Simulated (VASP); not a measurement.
# GdPd3 with r2SCAN + rVV10 + U: from relaxation to properties, part 15 of 23

Aim: relax GdPd3 with r2SCAN + rVV10 + U, compute its properties on that cell and hold them against experiment. The start is a cell from a database of measured crystal structures.

VASP 6.6.1, plane waves and PAW; the level of theory is named at each step.

Still holding for the runs below: The magnetic order is the lowest of the few collinear ones that converged above; longer or canted patterns were not tried. The cell is doubled for it, so bands and modes from the zone boundary of the chemical cell fold onto Γ and the labels are those of the larger cell.

So far. Step 8 (Second relaxation): It ends with forces that vanish by symmetry and a pressure of 0.05 GPa. The volume moved by under 0.01 %: the run met its threshold at the first step. Step 9 (Single point with fields (r2SCAN + rVV10 + U)): In this run the pressure is 0.05 GPa, small enough to go on.

The database entry behind the starting cell differs from later determinations by our own check (about 0.3 % short), so it need not match the best structure at ambient conditions.

## (10) Band structure (r2SCAN + rVV10 + U) (continued)

Level of this step: r2SCAN with rVV10, DFT+U (Gd f 5 eV), spin-polarised from an antiferromagnetic start; plane waves and PAW (Gd, Pd) (VASP).

OUTCAR, selected parts (step 10):

```text
   k-points           NKPTS =     20   k-points in BZ     NKDIM =     20   number of bands    NBANDS=     75

   NELECT =      96.0000    total number of electrons

atom =   1  type =  1  l = 3

 onsite density matrix

spin component  1

  0.9918  0.0000 -0.0001  0.0000  0.0000  0.0000  0.0000
  0.0000  0.9926 -0.0000 -0.0000 -0.0000  0.0000 -0.0000
 -0.0001 -0.0000  0.9918  0.0000 -0.0000  0.0000 -0.0000
  0.0000 -0.0000  0.0000  0.9917 -0.0000 -0.0000 -0.0000
  0.0000 -0.0000 -0.0000 -0.0000  0.9918 -0.0000  0.0001
  0.0000  0.0000  0.0000 -0.0000 -0.0000  0.9919  0.0000
  0.0000 -0.0000 -0.0000 -0.0000  0.0001  0.0000  0.9918

spin component  2

  0.0053  0.0000 -0.0013  0.0000 -0.0000  0.0000 -0.0000
  0.0000  0.0057  0.0000 -0.0000 -0.0000 -0.0000  0.0000
 -0.0013  0.0000  0.0060  0.0000  0.0000 -0.0000  0.0000
  0.0000 -0.0000  0.0000  0.0043  0.0000  0.0000 -0.0000
 -0.0000 -0.0000  0.0000  0.0000  0.0060  0.0000  0.0013
  0.0000 -0.0000 -0.0000  0.0000  0.0000  0.0071 -0.0000
 -0.0000  0.0000  0.0000 -0.0000  0.0013 -0.0000  0.0053

 occupancies and eigenvectors

  o =  0.0043  v =  0.0000  0.0000  0.0000  0.0000  0.0000  0.0000  0.0000  0.0000 -0.0000  0.0000 -1.0000  0.0001  0.0000 -0.0002      0.0000  0.0000  0.0000  0.0000  0.0000  0.0000  0.0000  0.0000  0.0000  0.0000  0.0000  0.0000  0.0000  0.0000
  o =  0.0043  v =  0.0000  0.0000  0.0000  0.0000  0.0000  0.0000  0.0000 -0.0000 -0.0000 -0.0000 -0.0002 -0.6124  0.0000  0.7906      0.0000  0.0000  0.0000  0.0000  0.0000  0.0000  0.0000  0.0000  0.0000  0.0000  0.0000  0.0000  0.0000  0.0000
  o =  0.0043  v =  0.0000  0.0000  0.0000  0.0000  0.0000  0.0000  0.0000  0.7906 -0.0000  0.6124  0.0000 -0.0000  0.0000  0.0000      0.0000  0.0000  0.0000  0.0000  0.0000  0.0000  0.0000  0.0000  0.0000  0.0000  0.0000  0.0000  0.0000  0.0000
  o =  0.0057  v =  0.0000  0.0000  0.0000  0.0000  0.0000  0.0000  0.0000  0.0000  1.0000 -0.0000 -0.0000 -0.0000  0.0000 -0.0000      0.0000  0.0000  0.0000  0.0000  0.0000  0.0000  0.0000  0.0000  0.0000  0.0000  0.0000  0.0000  0.0000  0.0000
  o =  0.0071  v =  0.0000  0.0000  0.0000  0.0000  0.0000  0.0000  0.0000 -0.0000 -0.0000  0.0000  0.0000 -0.7906  0.0000 -0.6124      0.0000  0.0000  0.0000  0.0000  0.0000  0.0000  0.0000  0.0000  0.0000  0.0000  0.0000  0.0000  0.0000  0.0000
  o =  0.0071  v =  0.0000  0.0000  0.0000  0.0000  0.0000  0.0000  0.0000 -0.0001 -0.0000  0.0001  0.0000  0.0000  1.0000  0.0000      0.0000  0.0000  0.0000  0.0000  0.0000  0.0000  0.0000  0.0000  0.0000  0.0000  0.0000  0.0000  0.0000  0.0000
  o =  0.0071  v =  0.0000  0.0000  0.0000  0.0000  0.0000  0.0000  0.0000 -0.6124  0.0000  0.7906 -0.0000  0.0000 -0.0001  0.0000      0.0000  0.0000  0.0000  0.0000  0.0000  0.0000  0.0000  0.0000  0.0000  0.0000  0.0000  0.0000  0.0000  0.0000
  o =  0.9917  v = -0.7906  0.0000 -0.6124  0.0000  0.0000  0.0000  0.0000  0.0000  0.0000  0.0000  0.0000  0.0000  0.0000  0.0000      0.0000  0.0000  0.0000  0.0000  0.0000  0.0000  0.0000  0.0000  0.0000  0.0000  0.0000  0.0000  0.0000  0.0000
  o =  0.9917  v =  0.0000  0.0000 -0.0000 -0.0139 -0.6123  0.0000  0.7905  0.0000  0.0000  0.0000  0.0000  0.0000  0.0000  0.0000      0.0000  0.0000  0.0000  0.0000  0.0000  0.0000  0.0000  0.0000  0.0000  0.0000  0.0000  0.0000  0.0000  0.0000
  o =  0.9917  v =  0.0000 -0.0000 -0.0000 -0.9999  0.0085 -0.0000 -0.0110  0.0000  0.0000  0.0000  0.0000  0.0000  0.0000  0.0000      0.0000  0.0000  0.0000  0.0000  0.0000  0.0000  0.0000  0.0000  0.0000  0.0000  0.0000  0.0000  0.0000  0.0000
  o =  0.9919  v = -0.6124 -0.0000  0.7906 -0.0000 -0.0000 -0.0000 -0.0000  0.0000  0.0000  0.0000  0.0000  0.0000  0.0000  0.0000      0.0000  0.0000  0.0000  0.0000  0.0000  0.0000  0.0000  0.0000  0.0000  0.0000  0.0000  0.0000  0.0000  0.0000
[...]
o =  0.0071  v =  0.6124 -0.0000 -0.7906  0.0000 -0.0000 -0.0000 -0.0000  0.0000  0.0000  0.0000  0.0000  0.0000  0.0000  0.0000      0.0000  0.0000  0.0000  0.0000  0.0000  0.0000  0.0000  0.0000  0.0000  0.0000  0.0000  0.0000  0.0000  0.0000
  o =  0.0071  v = -0.0000  0.0000  0.0000 -0.0000 -0.0002 -1.0000 -0.0002  0.0000  0.0000  0.0000  0.0000  0.0000  0.0000  0.0000      0.0000  0.0000  0.0000  0.0000  0.0000  0.0000  0.0000  0.0000  0.0000  0.0000  0.0000  0.0000  0.0000  0.0000
  o =  0.9917  v =  0.0000  0.0000  0.0000  0.0000  0.0000  0.0000  0.0000  0.7906 -0.0000  0.6124 -0.0000 -0.0001 -0.0000  0.0001      0.0000  0.0000  0.0000  0.0000  0.0000  0.0000  0.0000  0.0000  0.0000  0.0000  0.0000  0.0000  0.0000  0.0000
  o =  0.9917  v =  0.0000  0.0000  0.0000  0.0000  0.0000  0.0000  0.0000  0.0001 -0.0000  0.0001 -0.0050  0.6124 -0.0000 -0.7906      0.0000  0.0000  0.0000  0.0000  0.0000  0.0000  0.0000  0.0000  0.0000  0.0000  0.0000  0.0000  0.0000  0.0000
  o =  0.9917  v =  0.0000  0.0000  0.0000  0.0000  0.0000  0.0000  0.0000  0.0000  0.0000  0.0000  1.0000  0.0031  0.0000 -0.0039      0.0000  0.0000  0.0000  0.0000  0.0000  0.0000  0.0000  0.0000  0.0000  0.0000  0.0000  0.0000  0.0000  0.0000
  o =  0.9919  v =  0.0000  0.0000  0.0000  0.0000  0.0000  0.0000  0.0000 -0.6124 -0.0000  0.7906 -0.0000  0.0001  0.0001  0.0001      0.0000  0.0000  0.0000  0.0000  0.0000  0.0000  0.0000  0.0000  0.0000  0.0000  0.0000  0.0000  0.0000  0.0000
  o =  0.9919  v =  0.0000  0.0000  0.0000  0.0000  0.0000  0.0000  0.0000  0.0001 -0.0000 -0.0001 -0.0000  0.7900 -0.0389  0.6119      0.0000  0.0000  0.0000  0.0000  0.0000  0.0000  0.0000  0.0000  0.0000  0.0000  0.0000  0.0000  0.0000  0.0000
  o =  0.9919  v =  0.0000  0.0000  0.0000  0.0000  0.0000  0.0000  0.0000  0.0000  0.0000 -0.0001 -0.0000  0.0307  0.9992  0.0238      0.0000  0.0000  0.0000  0.0000  0.0000  0.0000  0.0000  0.0000  0.0000  0.0000  0.0000  0.0000  0.0000  0.0000
  o =  0.9926  v =  0.0000  0.0000  0.0000  0.0000  0.0000  0.0000  0.0000  0.0000 -1.0000 -0.0000  0.0000 -0.0000  0.0000 -0.0000      0.0000  0.0000  0.0000  0.0000  0.0000  0.0000  0.0000  0.0000  0.0000  0.0000  0.0000  0.0000  0.0000  0.0000

 E-fermi :   7.5247

 spin component 1
 k-point     1 :       0.0000    0.0000    0.0000
  band No.  band energies     occupation
    ...
     42       7.1223      1.00769
     43       7.1223      1.00769
     44       7.4606      0.75632
     45       7.4606      0.75632
     46       7.4606      0.75629
     47       8.4355     -0.00000
     48       9.8643     -0.00000
     49       9.8643     -0.00000
     50       9.8643     -0.00000
     51      10.3606     -0.00000
    ...

 k-point     2 :       0.1429    0.0000    0.0000
  band No.  band energies     occupation
    ...
     42       6.8588      1.00001
     43       7.1299      1.00869
     44       7.1913      1.02000
     45       7.1913      1.02000
     46       7.3943      0.94190
     47       7.6548      0.05862
     48       9.3829     -0.00000
     49       9.8578     -0.00000
     50       9.8579     -0.00000
     51      10.3917     -0.00000
    ...

  Total        0.0313535      0.0313535      0.0313535      0.0000000     -0.0000000      0.0000000
  in kB        0.3633150      0.3633150      0.3633150      0.0000000     -0.0000000      0.0000000
  external PRESSURE =       0.3633150 kB  Pullay stress =       0.0000000 kB

 POSITION                                       TOTAL-FORCE (eV/Angst)
 -----------------------------------------------------------------------------------
      0.00000      0.00000      0.00000         0.000000     -0.000000      0.000000
      4.10419      0.00000      0.00000        -0.000000      0.000000     -0.000000
      8.20838      2.05210      2.05210         0.000000      0.000000      0.000000
      4.10419      2.05210      2.05210        -0.000000     -0.000000      0.000000
      2.05210      0.00000      2.05210        -0.000000      0.000000      0.000000
      6.15629      0.00000      2.05210        -0.000000     -0.000000     -0.000000
      2.05210      2.05210      0.00000         0.000000     -0.000000      0.000000
      6.15629      2.05210      0.00000         0.000000     -0.000000      0.000000
 -----------------------------------------------------------------------------------
    total drift:                               -0.000000     -0.000000     -0.000000

  FREE ENERGIE OF THE ION-ELECTRON SYSTEM (eV)
  ---------------------------------------------------
  free  energy   TOTEN  =      -223.5431774587 eV

  energy  without entropy=     -223.5524963953  energy(sigma->0) =     -223.54628377

[... 9 parts as in an earlier step ...]

[... 8 further parts left out ...]
```

Spin-orbit coupling is off here; with elements this heavy it splits and shifts levels by tenths of an eV or more.

This step gave:

- bands: 75
- pressure: 0.03633 GPa

Both spin channels agree. Electronic bands along the path, in eV, zero at the Fermi level; # counts the bands kept:

```tsv
point	#38	#39	#40	#41	#42	#43	#44	#45
Γ	-0.06	0.91	2.34	2.34	2.34	2.84	2.84	2.84
0.55 of the way	-0.84	-0.06	0.34	0.64	2.26	2.26	2.92	2.92
X	-1.35	-0.93	-0.74	-0.06	2.26	2.26	2.33	2.33
0.55 of the way	-1.07	-1.06	-0.64	-0.32	2.28	2.36	2.37	2.49
W	-0.76	-0.74	-0.74	-0.73	2.34	2.34	2.57	2.62
0.45 of the way	-0.94	-0.85	-0.55	-0.51	2.27	2.38	2.52	2.60
K	-1.03	-0.92	-0.39	-0.38	2.17	2.48	2.50	2.51
0.55 of the way	-0.47	-0.29	0.61	1.71	2.41	2.50	2.72	2.76
Γ	-0.06	0.91	2.34	2.34	2.34	2.84	2.84	2.84
0.55 of the way	-0.38	-0.22	1.09	2.19	2.32	2.32	2.75	2.75
L	-0.32	-0.31	0.42	0.95	2.34	2.34	2.48	2.48
0.45 of the way	-0.53	-0.42	-0.08	0.24	2.19	2.53	2.66	2.71
U	-1.03	-0.92	-0.39	-0.38	2.17	2.48	2.50	2.51
0.55 of the way	-0.94	-0.85	-0.55	-0.51	2.27	2.38	2.52	2.60
W	-0.76	-0.74	-0.74	-0.73	2.34	2.34	2.57	2.62
0.45 of the way	-0.58	-0.57	-0.31	-0.17	2.30	2.37	2.67	2.72
L	-0.32	-0.31	0.42	0.95	2.34	2.34	2.48	2.48
0.45 of the way	-0.53	-0.42	-0.08	0.24	2.19	2.53	2.66	2.71
K	-1.03	-0.92	-0.39	-0.38	2.17	2.48	2.50	2.51
jump to U	-1.03	-0.92	-0.39	-0.38	2.17	2.48	2.50	2.51
0.55 of the way	-1.25	-0.98	-0.66	-0.15	2.23	2.32	2.37	2.37
X	-1.35	-0.93	-0.74	-0.06	2.26	2.26	2.33	2.33
```

Of the projections kept (Gd, Pd), the largest for each band there; the rest of the weight can lie on other orbitals:

```tsv
point	#38	#39	#40	#41	#42	#43	#44	#45
Γ	Pd 1.00	Pd 0.96	Pd 0.79	Pd 0.79	Pd 0.79	Pd 0.80	Pd 0.80	Pd 0.80
X	Pd 1.00	Pd 1.00	Pd 0.64	Pd 1.00	Pd 0.95	Pd 0.95	Gd 0.50	Gd 0.50
W	Pd 0.99	Pd 0.94	Pd 0.94	Pd 0.99	Pd 0.80	Pd 0.80	Pd 0.64	Gd 0.53
K	Pd 1.00	Pd 0.98	Pd 0.86	Pd 1.00	Pd 0.90	Pd 0.62	Pd 0.75	Pd 0.55
Γ	Pd 1.00	Pd 0.96	Pd 0.79	Pd 0.79	Pd 0.79	Pd 0.80	Pd 0.80	Pd 0.80
L	Pd 1.00	Pd 1.00	Pd 0.63	Pd 0.70	Pd 0.77	Pd 0.77	Pd 0.85	Pd 0.85
```

There is no gap at this level.

Wall times in the study that this comes from, which may hold more runs than are used here (VASP, r2SCAN+U+rVV10, spin-polarised, GdPd3, cutoff 450 eV), all on 8 MPI ranks of Intel Xeon 6975P-C (Granite Rapids), shared host:

| run | atoms | k-mesh | runs | wall time |
| --- | --- | --- | --- | --- |
| SCF | 4 | 6×6×6 | 1 | 52 s |
| SCF | 8 | 6×6×3 | 1 | 2.7 min |
| SCF | 8 | 6×6×6 | 2 | 4.2 to 5.2 min each |
| cell relaxation | 8 | 7×7×7 | 2 | 5.6 to 14 min each |
| SCF | 8 | 7×7×7 | 8 | 2.9 to 8.9 min each |
| SCF and bands | 8 | 7×7×7 | 1 | 17 min |
| SCF and DOS | 8 | 10×10×10 | 1 | 11 min |
| finite displacements | 8 | 7×7×7 | 1 | 44 min |

(Continued in part 16 of 23.)

[Lines on the potential files, build, host, timing and source positions are cut from VASP's logs without a mark.]

[Logs are printed without paths, hosts, clocks, repeated set-up lines and the standing remarks that a program may print on its own settings, such as how far it seeks lower states.]

[Hosts, paths, dates, database ids (printed as entryN), source tags and the programs' standing remarks are cut or masked in the printed files.]

[A measured line is paired with the nearest computed mode of its activity, which favours agreement.]

[In band tables of VASP the shares of atoms and orbitals are scaled to a sum of 1 inside the atoms' spheres.]
